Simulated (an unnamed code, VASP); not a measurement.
# Cross-check of SnS2 between VASP and the unnamed code

Wanted: the spread between two codes on one cell, functional and k mesh. The cell is taken from a series of runs on this material, whose earlier steps may have relaxed, scaled, displaced or heated it; both programs get it as it stands.

Main program and level: unnamed code; plane waves, with VASP 6.6.1 beside it; PBEsol.

### 1. Set-up

The cell holds 9 atoms: 6 S and 3 Sn. Cell: a = 3.639 Å, b = 3.639 Å, c = 29.670 Å, α = 90.0°, β = 90.0°, γ = 120.0°. It derives from SnS2 (Berndtite-2T). As first built, before any earlier steps moved the atoms or strained the cell (in the runner's words): kind sheets cut from a layered crystal; sheets 3; fields 0 to 0.4 V/Å. Vacuum lies along c.

### 2. The unnamed code: single point, PBEsol

The unnamed code runs on its default PAW (the set named soft_2) files.

With cell and atoms fixed, the geometry can't cause a difference; cores, projectors, grids and the points listed under the comparison can.

input.yaml reads:

```yaml
crystal:
  lattice:
    - [3.6389999998, 0.0, 0.0]
    - [-1.8194999999, 3.1514664442, 0.0]
    - [0.0, 0.0, 29.67]
  atoms:
    - { symbol: S, position: [0.3333333333, 0.6666666667, 0.7367912346] }
    - { symbol: Sn, position: [0.0, 0.0, 0.6872045622] }
    - { symbol: S, position: [0.6666666667, 0.3333333333, 0.6376525511] }
    - { symbol: S, position: [0.3333333333, 0.6666666667, 0.5494907518] }
    - { symbol: Sn, position: [0.0, 0.0, 0.5] }
    - { symbol: S, position: [0.6666666667, 0.3333333333, 0.4505092482] }
    - { symbol: S, position: [0.3333333333, 0.6666666667, 0.3623474489] }
    - { symbol: Sn, position: [0.0, 0.0, 0.3127954378] }
    - { symbol: S, position: [0.6666666667, 0.3333333333, 0.2632087654] }
kpoints:
  mp_grid: { grid: [12, 12, 1] }
scf:
  occupations: { method: fermi_dirac, width: 0.02 }
  n_extra_bands: 12
hamiltonian:
  xc: pbesol
  pseudopotentials: { kind: paw }
output:
  forces: true
  write_potential: true
  volumetric_format: []
  dos:
    projected: true
    de: 0.05
    e_range: [-30, 12]
    method: { smearing: { sigma: 0.12, scheme: gaussian } }
  eigenstates:
    kpoints:
      - [0.33333333, 0.33333333, 0.0]
      - [0.31666667, 0.31666667, 0.0]
      - [0.3, 0.3, 0.0]
      - [0.28333333, 0.28333333, 0.0]
      - [0.26666667, 0.26666667, 0.0]
      - [0.25, 0.25, 0.0]
      - [0.23333333, 0.23333333, 0.0]
      - [0.21666667, 0.21666667, 0.0]
      - [0.2, 0.2, 0.0]
      - [0.18333333, 0.18333333, 0.0]
      - [0.16666667, 0.16666667, 0.0]
      - [0.15, 0.15, 0.0]
      - [0.13333333, 0.13333333, 0.0]
      - [0.11666667, 0.11666667, 0.0]
      - [0.1, 0.1, 0.0]
      - [0.08333333, 0.08333333, 0.0]
      - [0.06666667, 0.06666667, 0.0]
      - [0.05, 0.05, 0.0]
      - [0.03333333, 0.03333333, 0.0]
      - [0.01666667, 0.01666667, 0.0]
      - [0.0, 0.0, 0.0]
      - [0.02777778, 0.0, 0.0]
      - [0.05555556, 0.0, 0.0]
      - [0.08333333, 0.0, 0.0]
      - [0.11111111, 0.0, 0.0]
      - [0.13888889, 0.0, 0.0]
      - [0.16666667, 0.0, 0.0]
      - [0.19444444, 0.0, 0.0]
      - [0.22222222, 0.0, 0.0]
      - [0.25, 0.0, 0.0]
      - [0.27777778, 0.0, 0.0]
      - [0.30555556, 0.0, 0.0]
      - [0.33333333, 0.0, 0.0]
      - [0.36111111, 0.0, 0.0]
      - [0.38888889, 0.0, 0.0]
      - [0.41666667, 0.0, 0.0]
      - [0.44444444, 0.0, 0.0]
      - [0.47222222, 0.0, 0.0]
      - [0.5, 0.0, 0.0]
      - [0.48333333, 0.03333333, 0.0]
      - [0.46666667, 0.06666667, 0.0]
      - [0.45, 0.1, 0.0]
      - [0.43333333, 0.13333333, 0.0]
      - [0.41666667, 0.16666667, 0.0]
      - [0.4, 0.2, 0.0]
      - [0.38333333, 0.23333333, 0.0]
      - [0.36666667, 0.26666667, 0.0]
      - [0.35, 0.3, 0.0]
    e_range: [-8.0, 6.0]
    unfold:
      supercell_matrix: [[1, 0, 0], [0, 1, 0], [0, 0, 1]]
      layers:
        axis: 3
        edges: [0.128392, 0.337571, 0.425637, 0.574363, 0.662428, 0.871607]
```

Started as:

```console
$ dft run input.yaml --threads 4 --pin off --max-ram 11264MiB --backend cpu --events-out ev --progress --plain --runs-dir out
```

Numbers of over 12 decimals in the logs are rounded to 6 here.

What it wrote:

```text
scf.n_extra_bands = 12 over 39 filled bands (N_el = 78.0): the run solves 51 bands
Engine: dft, x86_64-unknown-linux-gnu
Pseudopotentials: kind: paw
Pseudopotential: S, paw, valence charge 6, recommended cutoff 420 eV (normal), S.paw
Pseudopotential: Sn, paw, valence charge 14, recommended cutoff 420 eV (normal), Sn.paw
Functional definition: PBEsol
  exchange = pbesol_x
  correlation = pbesol_c
Crystal: 9 atoms, lattice volume = 340.261 Å³
Basis set: ecut = 420 eV, 6543 PW (Γ), exchange–correlation on 50×50×400 points (8 copies of the dense FFT grid, shifted against one another)
Bands: 51, of which v1, the nominal top of the filled ones, is band 39 counted from 1 (38 counted from 0)
Symmetry: 12 space group operations
Space group: P-3m1 (ITA 164), of the structure as read, at distance tolerance 7.0e-5 Å
k-points: 19 of 144
Non-local potential: S, projectors of the file, l = 0: 2, l = 1: 2, l = 2: 2
Non-local potential: Sn, projectors of the file, l = 0: 2, l = 1: 2, l = 2: 2, l = 3: 2
PAW form: soft (Blöchl's): semilocal exchange-correlation on the pseudo side does not see the compensation charge
PAW frozen core: S, regenerated for the run's functional, and the local potential with it (the file was generated under x = pbe(κ = 0.804, μ = 0.219515), c = pbe(β = 0.066725))
PAW frozen core: Sn, regenerated for the run's functional, and the local potential with it (the file was generated under x = pbe(κ = 0.804, μ = 0.219515), c = pbe(β = 0.066725))
PAW one-centre angular grid: S, 110 points (default); XC on 64 Gauss nodes
PAW one-centre angular grid: Sn, 590 points (default); XC on 64 Gauss nodes
Initial density: superposition of atomic densities (neutral atoms: chi_scale 0, normalization atom), corrected by the library's trained network
Initial wavefunctions: pseudopotential atomic-orbital guess
Functional: x = pbesol(κ = 0.804, μ = 0.123457), c = pbesol(β = 0.046)
SCF iter   1: F=—  HF=-23162.428779 eV  |F-HF|=—  |Δ(HF+E_count)|=         —  Δρ=3.82e-3  dr2=8.13e-2  ethr=1.77e-3  ⟨swp⟩=10.6  Hψ=5311  notcnv=0  defer=13
preconditioner: auto → Resta (q_TF=auto, 2.134 Å⁻¹)  ε∞=2.2  [insulator: Δε(μ)=1.274 eV  Ē_g=16.012 eV  σ=0.020 eV  W_gap=1.00  n_scr=62 (ndim 8)  ℏωp=17.8 eV  f_vac=0.424  D(μ)=0.00/eV (n_scr^D=0)  ε∞_Penn≈2.2  vacuum switching on, ρ_ref=1.9e-2 e/Å³]
SCF iter   2: F=—  HF=-23162.403628 eV  |F-HF|=—  |Δ(HF+E_count)|=   2.52e-2  Δρ=1.30e-3  dr2=8.78e-3  ethr=1.04e-4  ⟨swp⟩=3.1  Hψ=1569  notcnv=0  defer=114
SCF iter   3: F=—  HF=-23162.403285 eV  |F-HF|=—  |Δ(HF+E_count)|=   3.43e-4  Δρ=7.06e-4  dr2=9.70e-3  ethr=1.13e-5  ⟨swp⟩=2.4  Hψ=1604  notcnv=0  defer=114
SCF iter   4: F=—  HF=-23162.402618 eV  |F-HF|=—  |Δ(HF+E_count)|=   6.67e-4  Δρ=3.41e-4  dr2=1.23e-3  ethr=1.13e-5  ⟨swp⟩=2.3  Hψ=1167  notcnv=0  defer=114
SCF iter   5: F=—  HF=-23162.402683 eV  |F-HF|=—  |Δ(HF+E_count)|=   6.48e-5  Δρ=1.49e-4  dr2=6.37e-5  ethr=1.58e-6  ⟨swp⟩=1.9  Hψ=1000  notcnv=0  defer=114
SCF iter   6: F=—  HF=-23162.402651 eV  |F-HF|=—  |Δ(HF+E_count)|=   3.19e-5  Δρ=2.54e-5  dr2=7.88e-6  ethr=8.17e-8  ⟨swp⟩=2.0  Hψ=1353  notcnv=0  defer=114
SCF iter   7: F=—  HF=-23162.402651 eV  |F-HF|=—  |Δ(HF+E_count)|=   3.98e-9  Δρ=9.73e-6  dr2=5.99e-7  ethr=1.01e-8  ⟨swp⟩=2.0  Hψ=1239  notcnv=0  defer=114
SCF iter   8: F=—  HF=-23162.402651 eV  |F-HF|=—  |Δ(HF+E_count)|=   3.76e-7  Δρ=4.22e-6  dr2=1.43e-7  ethr=1.28e-10  ⟨swp⟩=20.9  Hψ=9265  notcnv=0
SCF iter   9: F=-23162.402651 eV  HF=-23162.402651 eV  |F-HF|=2.44e-8  |Δ(HF+E_count)|=   1.83e-8  Δρ=1.57e-6  dr2=2.76e-8  ethr=1.28e-10  ⟨swp⟩=9.7  Hψ=6391  notcnv=0
SCF 1 converged in 9 iterations: F = -23162.402651 eV  dr2 = 2.76e-8
  greatest PAW one-centre occupation: 0.994 electrons in one spin orbital (limit 2), on the Sn atom at site 7 (counted from 0), in its partial waves of l = 2
NSCF: frozen V_eff on 48 k-points
WARN: The output density's exchange-correlation potential varies sharply where the density is thin. Do not read a vacuum level from v_tot or v_xc, or from such a field of the output density. On a cell that repeats whose density bears no net charge and no dipole along the vacuum's axis use v_es (v_loc + v_h of the components); under efield.dipole_correction with no amplitude use v_es + v_field, which holds any externa [...]
SCF converged after 9 iterations
Free energy (F): -23162.402651 eV
Harris-Foulkes:  -23162.402651 eV  (|F-HF|=2.44e-8)
Internal energy: -23162.402651 eV  (E = F + TS)
E sigma→0 (E₀):  -23162.402651 eV
Fermi energy:    1.981077 eV
--- Per-component energies (eV) ---
  E_band       = -770.723437
  E_kinetic    = 1204.082220
  E_local      = -53371.187996  (includes V_loc(G=0)·N_el)
  E_nonlocal   = 87.610768
  E_hartree    = 26620.493124
  E_xc         = -1709.401863
  E_vxc        = -809.884946  (∫ρ·V_xc dr)
  E_paw        = -15718.665415  (= ΣΔE_a)
  E_vpaw       = -1122.352344  (= ΣTr[D̂ρ^β])
  E_aug_tail   = 0.000007  (compensation charges beyond the density's cutoff)
  E_ewald      = 19723.440288
  E_core_change = 1.226215  (= ΣΔE_core)
  E_smearing   = -0.000000  (= −TS)
  E_closure    = -0.000000  (closes the sum)
  Σ components = -23162.402651   (vs F -23162.402651, Δ=0.00e0)
--- Forces (eV/Å), atoms counted from 1 ---
  atom   1  S      0.00000000     0.00000000     0.06938861
  atom   2  Sn     0.00000000    -0.00000000     0.07686599
  atom   3  S      0.00000000    -0.00000000     0.02024525
  atom   4  S     -0.00000000     0.00000000     0.00482955
  atom   5  Sn    -0.00000000     0.00000000     0.00000000
  atom   6  S      0.00000000    -0.00000000    -0.00482955
  atom   7  S      0.00000000     0.00000000    -0.02024525
  atom   8  Sn    -0.00000000     0.00000000    -0.07686599
  atom   9  S      0.00000000    -0.00000000    -0.06938861
  max |Σ_I F_I| component: 3.70e-17 eV/Å
--- Band table (eV; the first three rows and the last of 19) ---
  k-point 0: bands = [... 35 lower, 0.9434, 1.0069, 1.0069, 1.1150, 3.2411, 3.7775, 4.2959, 4.7259, ... 8 higher]
  k-point 1: bands = [... 35 lower, 0.8784, 1.0117, 1.0893, 1.2348, 3.6833, 3.9924, 4.2688, 5.1299, ... 8 higher]
  k-point 2: bands = [... 35 lower, 0.8553, 1.0275, 1.1424, 1.2638, 3.8188, 4.0505, 4.2537, 5.6048, ... 8 higher]
  k-point 18: bands = [... 35 lower, 0.3510, 0.3510, 0.9029, 0.9029, 3.1326, 3.7002, 4.2610, 6.6274, ... 8 higher]
```

Elapsed: 39 s, on 4 threads of Intel Xeon at 2.50GHz (Skylake/Cascade Lake), shared host; peak memory 1 GiB.

### 3. VASP: single point, PBEsol

The same cell, functional, mesh and smearing now go to VASP, with its own data sets.

Lines of VASP's logs that name or quote its potential files are left out.

INCAR reads:

```
SYSTEM = SnS2
PREC = Accurate
ENCUT = 400
EDIFF = 1E-06
NELM = 120
ISMEAR = -1
SIGMA = 0.02
LREAL = .FALSE.
ALGO = Normal
GGA = PS
NBANDS = 48
LORBIT = 11
LWAVE = .FALSE.
LCHARG = .FALSE.
ISIF = 2
LASPH = .TRUE.
GGA_COMPAT = .FALSE.
EFERMI = MIDGAP
KPAR = 2
```

POSCAR reads:

```
SnS2
1.0
    3.6389999998      0.0000000000      0.0000000000
   -1.8194999999      3.1514664442      0.0000000000
    0.0000000000      0.0000000000     29.6700000000
S Sn
6 3
Direct
    0.3333333333      0.6666666667      0.7367912346
    0.6666666667      0.3333333333      0.6376525511
    0.3333333333      0.6666666667      0.5494907518
    0.6666666667      0.3333333333      0.4505092482
    0.3333333333      0.6666666667      0.3623474489
    0.6666666667      0.3333333333      0.2632087654
    0.0000000000      0.0000000000      0.6872045622
    0.0000000000      0.0000000000      0.5000000000
    0.0000000000      0.0000000000      0.3127954378
```

KPOINTS reads:

```
Automatic mesh
0
Gamma
12 12 1
0 0 0
```

The projector-augmented-wave data sets are S and Sn_d (PBE family, release 64).

Started as:

```console
$ mpirun -np 2 vasp_std
```

What it wrote:

```text
[banner, memory and clock lines left out]
running    2 mpi-ranks, on    1 nodes
 distrk:  each k-point on    1 cores,    2 groups
 distr:  one band on    1 cores,    1 groups

 POSCAR found type information on POSCAR S Sn
 POSCAR found :  2 types and       9 ions
|                                                                             |
|               ----> ADVICE to this user running VASP <----                  |
|                                                                             |
|     You enforced a specific xc type in the INCAR file but a different       |
|     [... a line on the potential file left out ...]
|     I HOPE YOU KNOW WHAT YOU ARE DOING!                                     |
|                                                                             |

 LDA part: xc-table for (Slater+PW92), standard interpolation
 POSCAR, INCAR and KPOINTS ok, starting setup
 FFT: planning ... GRIDC
 FFT: planning ... GRID_SOFT
 FFT: planning ... GRID
 WAVECAR not read
 entering main loop
       N       E                     dE             d eps       ncg     rms          rms(c)
DAV:   1     0.725449995013E+03    0.72545E+03   -0.31076E+04  1976   0.142E+03
DAV:   2     0.682423789195E+02   -0.65721E+03   -0.63792E+03  2016   0.377E+02
DAV:   3    -0.379669452839E+02   -0.10621E+03   -0.10370E+03  2224   0.167E+02
DAV:   4    -0.438411408330E+02   -0.58742E+01   -0.58195E+01  2224   0.426E+01
DAV:   5    -0.440746208302E+02   -0.23348E+00   -0.23326E+00  2672   0.809E+00    0.156E+01
DAV:   6    -0.428213649264E+02    0.12533E+01   -0.24177E+00  2624   0.129E+01    0.104E+01
DAV:   7    -0.427651341268E+02    0.56231E-01   -0.14436E+00  2456   0.606E+00    0.153E+00
DAV:   8    -0.427118136564E+02    0.53320E-01   -0.30068E-01  2528   0.397E+00    0.122E+00
DAV:   9    -0.427129372424E+02   -0.11236E-02   -0.19156E-02  2272   0.592E-01    0.390E-01
DAV:  10    -0.427127920098E+02    0.14523E-03   -0.24205E-03  2672   0.382E-01    0.270E-01
DAV:  11    -0.427127994870E+02   -0.74773E-05   -0.59043E-04  2416   0.125E-01    0.839E-02
DAV:  12    -0.427128072397E+02   -0.77527E-05   -0.53795E-05  2640   0.336E-02    0.349E-02
DAV:  13    -0.427128394166E+02   -0.32177E-04   -0.31514E-05  2520   0.323E-02    0.741E-03
DAV:  14    -0.427128566082E+02   -0.17192E-04   -0.31406E-06  1960   0.770E-03    0.833E-03
DAV:  15    -0.427128726285E+02   -0.16020E-04   -0.53232E-07  1400   0.304E-03    0.530E-03
DAV:  16    -0.427129352043E+02   -0.62576E-04   -0.84029E-06  1760   0.683E-03    0.442E-03
DAV:  17    -0.427129425290E+02   -0.73248E-05   -0.47990E-07  1448   0.267E-03    0.290E-03
DAV:  18    -0.427129527659E+02   -0.10237E-04   -0.58375E-07  1504   0.260E-03    0.156E-03
DAV:  19    -0.427129571737E+02   -0.44078E-05   -0.36861E-07  1464   0.161E-03    0.178E-03
DAV:  20    -0.427129602928E+02   -0.31191E-05   -0.80108E-08  1392   0.127E-03    0.671E-04
DAV:  21    -0.427129658903E+02   -0.55976E-05   -0.17511E-07  1440   0.144E-03    0.929E-04
DAV:  22    -0.427129664035E+02   -0.51317E-06   -0.22126E-08  1368   0.671E-04
   1 F= -.42712966E+02 E0= -.42712966E+02  d E =-.787575E-15
```

[end of part 1 of 2]

[Lines on the potential files, build, host, timing and source positions are cut from VASP's logs without a mark.]

[Logs are printed without paths, hosts, clocks, repeated set-up lines and the standing remarks that a program may print on its own settings, such as how far it seeks lower states.]

[Hosts, paths, dates, database ids (printed as entryN), source tags and the programs' standing remarks are cut or masked in the printed files.]

[VASP runs that did not converge can be left out without a line of their own.]
